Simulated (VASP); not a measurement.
Nb6Fe16Si7, 29 atoms in the cell. The structure is cubic, space group Fm-3m (No. 225). Conventional cell: a = 11.152 Å, b = 11.152 Å, c = 11.152 Å, α = 90.00°, β = 90.00°, γ = 90.00°. Around Nb (site symmetry 4mm) lie 8 Fe at 2.70 to 2.77 Å and 4 Si at 2.83 Å. Fe (site symmetry 3m) has 4 Si at 2.32 to 2.45 Å and 3 Fe at 2.44 Å as nearest neighbours. Fe (site symmetry 3m) is surrounded by 3 Si at 2.28 Å and 6 Fe at 2.39 to 2.44 Å. Si (site symmetry mmm) is surrounded by 8 Fe at 2.28 to 2.45 Å. Si (site symmetry m-3m) is surrounded by 8 Fe at 2.32 Å. The cell comes from a database or a generator and needn't be the stable form of this composition.

```yaml
Program: VASP 6.6.1
Task: single point
Functional: PBE
Potentials_or_basis: VASP PAW PBE potentials, release 64 (Nb_sv, Fe, Si)
Cutoff: 520 eV
k_mesh: 4 × 4 × 4
Occupations: gaussian, width 0.1 eV
Spin: no spin polarisation
Dipole_correction: no
Further_INCAR_settings: LREAL = Auto; ALGO = Fast; EDIFF = 1e-06; NBANDS = 137
```

Potentials or basis: VASP PAW PBE potentials, release 64 (Nb_sv, Fe, Si).

Command:

```bash
$ cat potpaw_PBE.64/Nb_sv/POTCAR potpaw_PBE.64/Fe/POTCAR potpaw_PBE.64/Si/POTCAR > POTCAR
$ mpirun -np 1 vasp_std > vasp.out
```

Hardware: 1 thread of Intel(R) Xeon(R) Platinum 8488C (Sapphire Rapids), with other jobs on the host.

Problem. Estimate the wall time of this run.

Solution. It took 46 min on 1 thread of Intel(R) Xeon(R) Platinum 8488C (Sapphire Rapids) (shared host), peak memory 0.68 GiB. Counts: scf iterations 40, k points 8.
